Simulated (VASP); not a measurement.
# Zr7P16 (a cell with a defect) in VASP: notebook

The runs below take Zr7P16 (a cell with a defect) through single point, with PBE.

All numbers are computed with VASP 6.6.1; they aren't measurements. Logs are shortened: lines on timing, memory, paths and dates and some standing lists are left out, and cuts for length are marked.

## (1) The structure

The cell holds a defect, 23 atoms: a = 6.534 Å, b = 7.065 Å, c = 8.796 Å, α = 90.00°, β = 90.00°, γ = 90.00°.

## (2) Single point, PBE

Input file INCAR:

```
SYSTEM = Zr7P16
PREC = Accurate
ENCUT = 520
EDIFF = 1E-7
ISMEAR = -1
SIGMA = 0.1
LREAL = Auto
LASPH = .TRUE.
NELM = 100
ALGO = Fast
ISIF = 2
LWAVE = .FALSE.
LCHARG = .TRUE.
GGA = PE
LELF = .TRUE.
LVHAR = .TRUE.
NBANDS = 99
```

Input file KPOINTS:

```
regular mesh
0
G
  2 2 2
  0 0 0
```

Input file POSCAR:

```
Zr7P16
1.0
    6.5338370000      0.0000000000      0.0000000000
    0.0000000000      7.0649820000      0.0000000000
    0.0000000000      0.0000000000      8.7958210000
Zr P
7 16
Direct
    0.2730482869      0.1228954299      0.1561939471
    0.2184400988      0.3790427208      0.6645564979
    0.7124753801      0.3787999743      0.8332124994
    0.2855625263      0.6119845741      0.1580672231
    0.2109761844      0.8801478900      0.6659027054
    0.8251642947      0.8785420826      0.3461236876
    0.7214610649      0.8788134209      0.8391153026
    0.8923855921      0.1288924728      0.6346806057
    0.5988248559      0.3581942601      0.1334219967
    0.3933657972      0.1313986363      0.8559105512
    0.1337469851      0.3632490500      0.3625804800
    0.8572915119      0.1336771983      0.0624590928
    0.6188414250      0.3704676105      0.5354872501
    0.3923968412      0.1416067302      0.4579008600
    0.0930592545      0.3717256463      0.9640715744
    0.8919865923      0.6350770604      0.6307927367
    0.5773406958      0.8762499324      0.1190974669
    0.3905821342      0.6315035198      0.8565983778
    0.1928082993      0.8672779350      0.3612098291
    0.8782924949      0.6278630292      0.0561492782
    0.5850291337      0.8696656269      0.5614473055
    0.4009801591      0.6147255577      0.4600560880
    0.1003979744      0.8634632049      0.9624594452
```

Potentials or basis: VASP PAW PBE potentials, release 64 (Zr_sv, P).

Command:

```console
$ cat potpaw_PBE.64/Zr_sv/POTCAR potpaw_PBE.64/P/POTCAR > POTCAR
$ mpirun -np 1 vasp_std > vasp.out
```

OUTCAR:

```text
SYSTEM = Zr7P16
   PREC = Accurate
   ENCUT = 520
   EDIFF = 1E-7
   ISMEAR = -1
   LREAL = Auto
   LASPH = .TRUE.
   NELM = 100
   ISIF = 2
   GGA = PE

 ion  position               nearest neighbor table
   1  0.273  0.123  0.156-  19 2.61  11 2.65  17 2.66  15 2.71   9 2.71  23 2.75  10 2.76  14 2.77
                            12 2.84   4 3.46   4 3.61   6 3.79
   2  0.218  0.379  0.665-  10 2.68  18 2.70  11 2.72  14 2.72  22 2.73  15 2.76   8 2.78  16 2.81
                            13 2.85   5 3.53   5 3.54   3 3.55   3 3.62
   3  0.712  0.379  0.833-  13 2.69  10 2.73  15 2.74   9 2.75   8 2.75  18 2.77  16 2.80  12 2.82
                            20 2.85   7 3.53   7 3.53   2 3.55   2 3.62
   4  0.286  0.612  0.158-  19 2.61  17 2.69  11 2.70  15 2.72   9 2.73  18 2.74  23 2.75  22 2.76
                            20 2.81   1 3.46   1 3.61
   5  0.211  0.880  0.666-  21 2.61  19 2.68  18 2.70  23 2.71  10 2.71  16 2.73   8 2.74  14 2.86
                            22 2.89   2 3.53   2 3.54   7 3.54   7 3.67   6 3.78
   6  0.825  0.879  0.346-  19 2.41  21 2.46  17 2.57  16 3.07  12 3.09  20 3.12   8 3.12   5 3.78
                             1 3.79
   7  0.721  0.879  0.839-  21 2.60  17 2.64  23 2.71  16 2.75   8 2.76  18 2.78  10 2.79  20 2.80
                            12 2.81   3 3.53   3 3.53   5 3.54   5 3.67
   8  0.892  0.129  0.635-  13 2.62   5 2.74   3 2.75   7 2.76   2 2.78  21 2.79   6 3.12
   9  0.599  0.358  0.133-  12 2.40   1 2.71  20 2.73   4 2.73   3 2.75
  10  0.393  0.131  0.856-   2 2.68   5 2.71   3 2.73   1 2.76  15 2.76   7 2.79  23 2.85
  11  0.134  0.363  0.363-  14 2.45  22 2.63   1 2.65   4 2.70   2 2.72
  12  0.857  0.134  0.062-   9 2.40  15 2.44  17 2.63  23 2.63   7 2.81   3 2.82   1 2.84   6 3.09

  13  0.619  0.370  0.535-  14 2.30  22 2.33   8 2.62   3 2.69  16 2.72   2 2.85
  14  0.392  0.142  0.458-  13 2.30  11 2.45  21 2.47  19 2.49   2 2.72   1 2.77   5 2.86
  15  0.093  0.372  0.964-  20 2.43  12 2.44   1 2.71   4 2.72   3 2.74   2 2.76  10 2.76  18 2.84
[... 7 lines left out ...]
  21  0.585  0.870  0.561-  22 2.34   6 2.46  14 2.47   7 2.60   5 2.61  16 2.67   8 2.79
  22  0.401  0.615  0.460-  13 2.33  21 2.34  19 2.41  11 2.63   2 2.73   4 2.76   5 2.89
  23  0.100  0.863  0.962-  20 2.36  12 2.63  18 2.67   7 2.71   5 2.71   1 2.75   4 2.75  10 2.85

  LATTYP: Found a simple orthorhombic cell.
 ALAT       =     6.5338370000
 B/A-ratio  =     1.0812914372
 C/A-ratio  =     1.3461953520

  Lattice vectors:

 A1 = (   6.5338370000,   0.0000000000,   0.0000000000)
 A2 = (   0.0000000000,   7.0649820000,   0.0000000000)
 A3 = (   0.0000000000,   0.0000000000,   8.7958210000)

Analysis of symmetry for initial positions (statically):
=====================================================================
 Subroutine PRICEL returns:
 Original cell was already a primitive cell.

 Routine SETGRP: Setting up the symmetry group for a
 simple orthorhombic supercell.

 Subroutine GETGRP returns: Found  1 space group operations
 (whereof  1 operations were pure point group operations)
[... 157 lines left out ...]
   EFERMI_NEDOS =   21; number of points for ismear=-14 and -15
   IALGO  =     68    algorithm
   IMIX   =      4    mixing-type and parameters
     AMIX     =   0.40;   BMIX     =  1.00
     AMIX_MAG =   1.60;   BMIX_MAG =  1.00
  volume/ion in A,a.u.               =      17.65       119.13
  Fermi-wavevector in a.u.,A,eV,Ry     =   1.210145  2.286843 19.925076  1.464452
  Thomas-Fermi vector in A             =   2.345701
   LORBIT       =      0    0 simple, 1 ext, 2 COOP (PROOUT), +10 PAW based schemes
   GGA     = PE    functional components
   LHFCALC =     F    Hartree Fock is set to
   AEXX    =    0.0000 exact exchange contribution
   IVDW    =     0    specifies the selected vdW correction
   LEPSILON=     F    determine dielectric tensor
   LRPA    =     F    only Hartree local field effects (RPA)
 non-spin polarized calculation
 RMM-DIIS sequential band-by-band and
  energy-cutoff  :      520.00
  volume of cell :      406.03
 maximum number of plane-waves:     10968
 NGX is ok and might be reduce to    50
   NGX = 25   NGY = 27   NGZ = 33

 number of electron     164.0000000 magnetization

 Free energy of the ion-electron system (eV)
  ---------------------------------------------------
  ext. energy  EPLUGINS =         0.00000000
  ---------------------------------------------------
  free energy    TOTEN  =      -161.43263649 eV

  energy without entropy =     -161.14195713  energy(sigma->0) =     -161.28729681

 E-fermi :   8.7329     XC(G=0): -10.9951

 val. band max:        8.7231804341   @ k =   0.5000   0.5000   0.0000
 cond. band min:       8.7542665756   @ k =   0.0000   0.5000   0.0000
 fundamental gap:      0.0310861414
 Fermi energy:         8.7328912244

 k-point     1 :       0.0000    0.0000    0.0000
  band No.  band energies     occupation
      1     -40.8364      2.00000
      2     -40.2619      2.00000
      3     -40.1625      2.00000
      4     -40.1566      2.00000
      5     -40.0769      2.00000
      6     -40.0655      2.00000
[... 765 lines left out ...]
     93      10.9997      0.00000
     94      11.0735      0.00000
 [bands above 94 left out]

------------------------ aborting loop because EDIFF is reached ----------------------------------------

  FORCE on cell =-STRESS in cart. coord.  units (eV):
  Direction    XX          YY          ZZ          XY          YZ          ZX
  --------------------------------------------------------------------------------------
  -------------------------------------------------------------------------------------
  Total        3.8387682     -7.1530430      3.8158217      1.2266591      0.2693483     -0.0516454
  in kB       15.1477011    -28.2257625     15.0571548      4.8403718      1.0628429     -0.2037916
  external PRESSURE =       0.6596978 kB  Pullay stress =       0.0000000 kB

 VOLUME and BASIS-vectors are now :
 -----------------------------------------------------------------------------
  energy-cutoff  :      520.00
  volume of cell :      406.03
      direct lattice vectors                 reciprocal lattice vectors
     6.533837000  0.000000000  0.000000000     0.153049426  0.000000000  0.000000000
     0.000000000  7.064982000  0.000000000     0.000000000  0.141543177  0.000000000
     0.000000000  0.000000000  8.795821000     0.000000000  0.000000000  0.113690354

 POSITION                                       TOTAL-FORCE (eV/Angst)
 -----------------------------------------------------------------------------------
      1.78405      0.86825      1.37385         0.003234     -0.000423     -0.002902
      1.42725      2.67793      5.84532         0.004697     -0.004789     -0.001294
      4.65520      2.67622      7.32879        -0.002935     -0.016662      0.000293
      1.86582      4.32366      1.39033        -0.000256      0.000244     -0.002273
      1.37848      6.21823      5.85716         0.009901      0.006545     -0.002971
      5.39149      6.20688      3.04444        -0.006952      0.001529      0.012831
[... 15 lines left out ...]
      2.61994      4.34303      4.04657         0.012609      0.008273      0.007493
      0.65598      6.10035      8.46562        -0.010377     -0.021304      0.005645
 -----------------------------------------------------------------------------------
    total drift:                               -0.000788      0.002267     -0.003671

  FREE ENERGIE OF THE ION-ELECTRON SYSTEM (eV)
  ---------------------------------------------------
  free  energy   TOTEN  =      -161.4326364928 eV

  energy  without entropy=     -161.1419571257  energy(sigma->0) =     -161.28729681
```

OSZICAR:

```text
N       E                     dE             d eps       ncg     rms          rms(c)
DAV:   1     0.131353029666E+04    0.13135E+04   -0.79286E+04  1584   0.156E+03
DAV:   2    -0.358563893358E+02   -0.13494E+04   -0.13125E+04  1864   0.398E+02
DAV:   3    -0.158077099095E+03   -0.12222E+03   -0.12017E+03  2224   0.986E+01
[... 20 lines left out ...]
RMM:  24    -0.161432635686E+03   -0.61550E-06   -0.63419E-06  2231   0.538E-03    0.476E-03
RMM:  25    -0.161432636155E+03   -0.46899E-06   -0.37190E-06  2168   0.463E-03    0.371E-03
RMM:  26    -0.161432636350E+03   -0.19469E-06   -0.22997E-06  1961   0.378E-03    0.369E-03
RMM:  27    -0.161432636441E+03   -0.91415E-07   -0.13815E-06  1889   0.343E-03    0.356E-03
RMM:  28    -0.161432636501E+03   -0.59794E-07   -0.11409E-06  1806   0.316E-03    0.350E-03
RMM:  29    -0.161432636493E+03    0.80909E-08   -0.75729E-07  1629   0.301E-03
   1 F= -.16143264E+03 E0= -.16128730E+03  d E =-.290679E+00
```

stdout:

```text
POSCAR found type information on POSCAR ZrP
[... 39 lines left out ...]
 num prob  num prob  num prob  num prob  num prob  num prob  num prob  num prob  num prob  num prob  num prob  num prob  num prob  num prob  num prob  num prob  num prob  num prob  num prob  num prob  num prob  num prob  num prob  num prob  num prob  num prob  num prob  num prob WARNING in EDDRMM: call to ZHEGV failed, returncode =   8  4     25
 num prob  num prob  num prob  num prob  num prob  num prob  num prob  num prob  num prob  num prob  num prob  num prob  num prob  num prob  num prob  num prob  num prob WARNING in EDDRMM: call to ZHEGV failed, returncode =   8  4     85
 num prob  num prob  num prob  num prob  num prob  num prob  num prob  num prob  num prob  num prob  num prob  num prob  num prob  num prob  num prob  num prob  num prob  num prob  num prob  num prob  num prob  num prob  num prob  num prob  num prob  nu
```

Wall time 10 min (1 thread of AMD EPYC 9R45 (Zen 5), shared host); peak memory 0.52 GiB.

Results:

| Quantity | Value |
| --- | --- |
| Free energy | -161.4326 eV |
| Pressure | 0.1 GPa |
| Largest force | 0.032 eV/Å |
| Band gap on the k mesh | none (metal or under the smearing width) |

Forces on the atoms (eV/Å):
```
Zr   0.003  0.000 -0.003
Zr   0.005 -0.005 -0.001
Zr  -0.003 -0.017  0.000
Zr   0.000  0.000 -0.002
Zr   0.010  0.007 -0.003
Zr  -0.007  0.002  0.013
Zr  -0.002  0.014 -0.001
P    0.004 -0.006 -0.010
P    0.020 -0.020  0.002
P   -0.003  0.003  0.003
P    0.008 -0.007  0.003
P   -0.007  0.027 -0.003
P   -0.027  0.003 -0.009
P    0.002  0.010  0.003
P   -0.012 -0.001  0.010
P   -0.004  0.002 -0.007
P    0.010  0.003  0.010
P   -0.005  0.008  0.004
P    0.015 -0.006  0.003
P    0.022  0.004 -0.021
P   -0.031 -0.008 -0.006
P    0.013  0.008  0.007
P   -0.010 -0.021  0.006
```

Stress tensor (GPa, compression positive):
```
 1.51  0.48 -0.02
 0.48 -2.82  0.11
-0.02  0.11  1.51
```

Levels at points of the mesh, in eV from the Fermi level:
```
           k point  band 80  band 81  band 82  band 83  band 84  band 85
(0.00, 0.00, 0.00)    -0.70    -0.59    -0.42    -0.35     0.29     0.86
(0.50, 0.00, 0.00)    -0.47    -0.24     0.14     0.25     0.35     0.64
(0.00, 0.50, 0.00)    -0.08     0.02     0.10     0.32     0.54     0.73
(0.50, 0.50, 0.00)    -0.80    -0.68    -0.30    -0.06    -0.01     0.96
(0.00, 0.00, 0.50)    -0.67    -0.47    -0.08    -0.01     0.10     0.44
(0.50, 0.00, 0.50)    -0.57    -0.46     0.05     0.18     0.44     0.54
(0.00, 0.50, 0.50)    -0.59    -0.05     0.07     0.56     0.78     0.82
(0.50, 0.50, 0.50)    -0.81    -0.49    -0.38    -0.11    -0.04     1.00
```

Caveat: the k mesh is coarse (spacing up to 0.48 Å⁻¹), so the values aren't converged.

[end of part 1 of 2]
